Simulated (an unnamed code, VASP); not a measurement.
# AlCo in two plane-wave programs, part 2 of 2

One calculation is typed for both programs; each brings its own data sets. How far apart do they land? The cell is taken from a series of runs on this material, whose earlier steps may have relaxed, scaled, displaced or heated it; both programs get it as it stands.

VASP 6.6.1 and the unnamed code.

So far: The structure; VASP: zone-centre phonons, PBEsol.

## (3) the unnamed code: zone-centre phonons, PBEsol

Level of this step: the unnamed code beside VASP: Kohn-Sham DFT, plane waves, PBEsol (unnamed code).

The unnamed code runs on its PAW soft_1 files.

The same cell, functional, mesh and smearing now go to the unnamed code, which takes its cutoff from its data sets.

input.yaml reads:

```yaml
crystal:
  lattice:
    - [2.9068751965, 0.0, 0.0]
    - [0.0, 2.9068751965, 0.0]
    - [0.0, 0.0, 2.7636579838]
  atoms:
    - { symbol: Al, position: [0.0, 0.0, 0.0] }
    - { symbol: Co, position: [0.5, 0.5, 0.5] }
kpoints:
  mp_grid: { grid: [16, 16, 16] }
hamiltonian:
  xc: pbesol
  pseudopotentials: { kind: paw, paw: { folder: soft_1 }, xc_functional: pbe }
scf:
  occupations: { method: methfessel_paxton, width: 0.2 }
output:
  eigenvalues: true
phonons:
  method: dfpt
```

The run is started by

```console
$ dft run input.yaml --threads 4 --pin off --max-ram 10240MiB --backend cpu --events-out ev --progress --plain --runs-dir out
```

Numbers of over 12 decimals in the logs are rounded to 6 here.

The program printed:

```text
zone centre: on kpoints.mp_grid the ground state, and the responses unless they are solved on pairs of k-points, stand on 729 of the mesh's 4096 k-points, reduced under 8 symmetry operations, with k and −k counted as one. Each operation leaves every solved displacement unchanged or reverses it
Engine: dft, aarch64-unknown-linux-gnu
Pseudopotentials: kind: paw
Pseudopotential: Al, paw, valence charge 3, recommended cutoff 420 eV (normal), soft_1/Al.paw
Pseudopotential: Co, paw, valence charge 17, recommended cutoff 420 eV (normal), soft_1/Co.paw
Functional definition: PBEsol
  exchange = pbesol_x
  correlation = pbesol_c
Crystal: 2 atoms, lattice volume = 23.353 Å³
Basis set: ecut = 420 eV, 461 PW (Γ), exchange–correlation on 40×40×40 points (8 copies of the dense FFT grid, shifted against one another)
Bands: 14, of which v1, the nominal top of the filled ones, is band 10 counted from 1 (9 counted from 0)
Symmetry: 16 space group operations
k-points: 729 of 4096 (irreducible under 8 space group operations)
Non-local potential: Al, projectors of the file, l = 0: 2, l = 1: 2, l = 2: 1
Non-local potential: Co, projectors of the file, l = 0: 3, l = 1: 2, l = 2: 3, l = 3: 1
PAW form: soft (Blöchl's): semilocal exchange-correlation on the pseudo side does not see the compensation charge
PAW frozen core: Al, regenerated for the run's functional, and the local potential with it (the file was generated under x = pbe(κ = 0.804, μ = 0.219515), c = pbe(β = 0.066725))
PAW frozen core: Co, regenerated for the run's functional, and the local potential with it (the file was generated under x = pbe(κ = 0.804, μ = 0.219515), c = pbe(β = 0.066725))
PAW one-centre angular grid: Al, 110 points (default); XC on 64 Gauss nodes
PAW one-centre angular grid: Co, 590 points (default); XC on 64 Gauss nodes
Initial density: superposition of atomic densities (chi_scale 0.1, normalization cell, long waves kept (reshape's long-wave potential 0.00 eV rms))
Initial wavefunctions: pseudopotential atomic-orbital guess
Functional: x = pbesol(κ = 0.804, μ = 0.123457), c = pbesol(β = 0.046)
SCF iter   1: F=—  HF=-5618.975209 eV  |F-HF|=—  |Δ(HF+E_count)|=         —  Δρ=7.71e-2  dr2=1.21e0  ethr=3.10e-3  ⟨swp⟩=4.0  Hψ=46367  notcnv=0
preconditioner: auto → none  [metal: Δε(μ)=0.003 eV  Ē_g=8.426 eV  σ=0.200 eV  W_gap=0.01  n_scr=6 (ndim 8)  ℏωp=26.6 eV  f_vac=0.000  D(μ)=1.08/eV (n_scr^D=6)  sad-step TF]
SCF iter   2: F=—  HF=-5618.961112 eV  |F-HF|=—  |Δ(HF+E_count)|=   1.41e-2  S|Δr|=    0.00e0  Δρ=8.10e-2  dr2=1.36e0  ethr=3.10e-3  ⟨swp⟩=1.0  Hψ=16038  notcnv=0
SCF iter   3: F=—  HF=-5618.745079 eV  |F-HF|=—  |Δ(HF+E_count)|=   2.16e-1  S|Δr|=    0.00e0  Δρ=1.52e-2  dr2=4.62e-2  ethr=3.10e-3  ⟨swp⟩=2.3  Hψ=15013  notcnv=0
SCF iter   4: F=—  HF=-5618.737822 eV  |F-HF|=—  |Δ(HF+E_count)|=   7.26e-3  S|Δr|=    0.00e0  Δρ=5.65e-3  dr2=5.93e-3  ethr=2.31e-4  ⟨swp⟩=1.0  Hψ=15722  notcnv=0  defer=17
SCF iter   5: F=—  HF=-5618.736569 eV  |F-HF|=—  |Δ(HF+E_count)|=   1.25e-3  S|Δr|=    0.00e0  Δρ=8.90e-4  dr2=1.53e-4  ethr=2.97e-5  ⟨swp⟩=1.2  Hψ=10339  notcnv=0  defer=17
SCF iter   6: F=—  HF=-5618.736535 eV  |F-HF|=—  |Δ(HF+E_count)|=   3.50e-5  S|Δr|=    0.00e0  Δρ=7.73e-5  dr2=8.79e-7  ethr=7.64e-7  ⟨swp⟩=2.2  Hψ=12357  notcnv=0  defer=17
SCF iter   7: F=—  HF=-5618.736531 eV  |F-HF|=—  |Δ(HF+E_count)|=   3.71e-6  S|Δr|=    0.00e0  Δρ=9.16e-6  dr2=7.71e-9  ethr=4.40e-9  ⟨swp⟩=2.1  Hψ=14280  notcnv=0  defer=17
SCF iter   8: F=—  HF=-5618.736531 eV  |F-HF|=—  |Δ(HF+E_count)|=   7.70e-9  S|Δr|=    0.00e0  Δρ=8.92e-7  dr2=1.71e-10  ethr=3.86e-11  ⟨swp⟩=2.1  Hψ=17060  notcnv=0  defer=17
SCF iter   9: F=-5618.736531 eV  HF=-5618.736531 eV  |F-HF|=9.09e-12  |Δ(HF+E_count)|=  7.00e-11  S|Δr|=    0.00e0  Δρ=1.94e-7  dr2=5.25e-12  ethr=1.00e-12  ⟨swp⟩=5.2  Hψ=43123  notcnv=0
SCF 1 converged in 9 iterations: F = -5618.736531 eV  dr2 = 5.25e-12
  greatest PAW one-centre occupation: 1.001 electrons in one spin orbital (limit 2), on the Co atom at site 1 (counted from 0), in its partial waves of l = 1
DFPT response loops at Γ: preconditioner auto → Kerker (q_TF=auto, 2.659 Å⁻¹) (partly filled bands, converged f_vac=0.000); β = 1.00, the filter's whole step (`scf.mixing.beta` (0.50) is not read by the response loops under this deck's `scf.mixing.preconditioner`; to damp them name `kerker` or `kerker_dos`, under which they read `scf.mixing.beta`, and type it under 1.00, their step now; both keys bind the ground state too); Broyden in place of MSR1
SCF converged after 9 iterations
Stability not checked: this state was not tested for a lower state beside it, because cold or Methfessel-Paxton smearing, or corrected tetrahedra, fill the levels in a way that the test cannot read (fill_not_monotonic; see scf.lower_state_search)
Free energy (F): -5618.736531 eV
Harris-Foulkes:  -5618.736531 eV  (|F-HF|=9.09e-12)
Internal energy: -5618.735104 eV  (E = F + TS)
E sigma→0 (E₀):  -5618.736174 eV
Entropy (-TS):   -0.001427 eV (-0.713 meV/atom)
Fermi energy:    14.146038 eV
Step filling:    the computed levels leave a gap of 0.0000 eV = 0.0 smearing widths at the electron count; against every level under it full and every level over it empty, smearing changes F+E_penalty+E_count by -0.349 meV and its σ→0 estimate by +8.23e-3 meV
--- Per-component energies (eV) ---
  E_band       = -287.714642
  E_kinetic    = 321.680462
  E_local      = -3506.347237  (includes V_loc(G=0)·N_el)
  E_nonlocal   = 449.874523
  E_hartree    = 1581.843869
  E_xc         = -131.052039
  E_vxc        = -150.333366  (∫ρ·V_xc dr)
  E_paw        = -2000.406566  (= ΣΔE_a)
  E_vpaw       = -566.276566  (= ΣTr[D̂ρ^β])
  E_aug_tail   = -0.000019  (compensation charges beyond the density's cutoff)
  E_ewald      = -2334.535656
  E_core_change = 0.207559  (= ΣΔE_core)
  E_smearing   = -0.001427  (= −TS)
  E_closure    = -0.000000  (closes the sum)
  Σ components = -5618.736531   (vs F -5618.736531, Δ=0.00e0)
--- Band table (eV; the first three rows and the last of 729) ---
  k-point 0: bands = [... 6 lower, 11.2764, 13.2614, 13.4699, 13.4699, 19.4787, 19.4787, 21.3440, 22.6920]
  k-point 1: bands = [... 6 lower, 11.2812, 13.2670, 13.4189, 13.4189, 19.5925, 19.5925, 20.3680, 22.6886]
  k-point 2: bands = [... 6 lower, 11.2832, 13.2803, 13.2803, 13.2831, 18.8701, 19.9204, 19.9204, 22.6786]
  k-point 728: bands = [... 6 lower, 10.3077, 13.8944, 14.0835, 16.4739, 16.4739, 16.6532, 18.2455, 19.1301]
--- Phonons (Γ-DFPT): 4 representative perturbations + reference, on 729 of 4096 k-points (Σ response iterations 12) ---
  k mesh reduced under 8 symmetry operations, with k and −k counted as one. Each operation leaves every solved displacement unchanged or reverses it
  ASR residual: 2.115e-5 → 0.000e0 eV/Å²; symmetrization residual: 1.769e-6 eV/Å²
  ASR residual per site (eV/Å²): 2.11e-5 1.83e-5
  Γ frequencies (cm⁻¹): 0.00 0.00 0.00 315.35 315.35 316.46
  non-analytic LO–TO correction: not included (Born effective charges unavailable; polar crystals: no LO–TO splitting at Γ)
```

Elapsed: 19 s, on 4 threads of Arm Neoverse V2, shared host; peak memory 0.95 GiB.

## (4) Side by side

Known differences besides the potentials themselves: the data sets hold 20 valence electrons in the unnamed code (on its PAW soft_1 files) and 12 in VASP; the cutoff is 420 eV in the unnamed code and 600 eV in VASP; the unnamed code makes its cores anew for this functional, VASP keeps those of its PBE data sets. Total energies have different zeros and are not compared.

Both answers:

```tsv
quantity	unnamed code	VASP	difference
optical mode 1 to 2 (cm⁻¹)	315.4	316.6	-0.41 %
optical mode 3 (cm⁻¹)	316.5	317.6	-0.34 %
```

Modes are paired by rising frequency, not by their patterns, so a pair may set unlike modes beside each other; they are those without the splitting of longitudinal modes.

## (5) What came out

| Item | Value |
| --- | --- |
| r.m.s. difference of the optical zone-centre modes, each program's sorted by frequency (zone-centre phonons, PBEsol) | 1.2 cm⁻¹ |

**Reading.** The r.m.s. difference of the optical zone-centre modes, each program's sorted by frequency is 1.2 cm⁻¹ (zone-centre phonons, PBEsol). The data sets hold unlike numbers of valence electrons (20 in the unnamed code and 12 in VASP), so part of the differences may come from the potentials. Such differences can come from data sets, numerical settings and the points named under the comparisons, not from the functional's error against experiment.

[Lines on the potential files, build, host, timing and source positions are cut from VASP's logs without a mark.]

[Logs are printed without paths, hosts, clocks, repeated set-up lines and the standing remarks that a program may print on its own settings, such as how far it seeks lower states.]

[Hosts, paths, dates, database ids (printed as entryN), source tags and the programs' standing remarks are cut or masked in the printed files.]

[VASP runs that did not converge can be left out without a line of their own.]
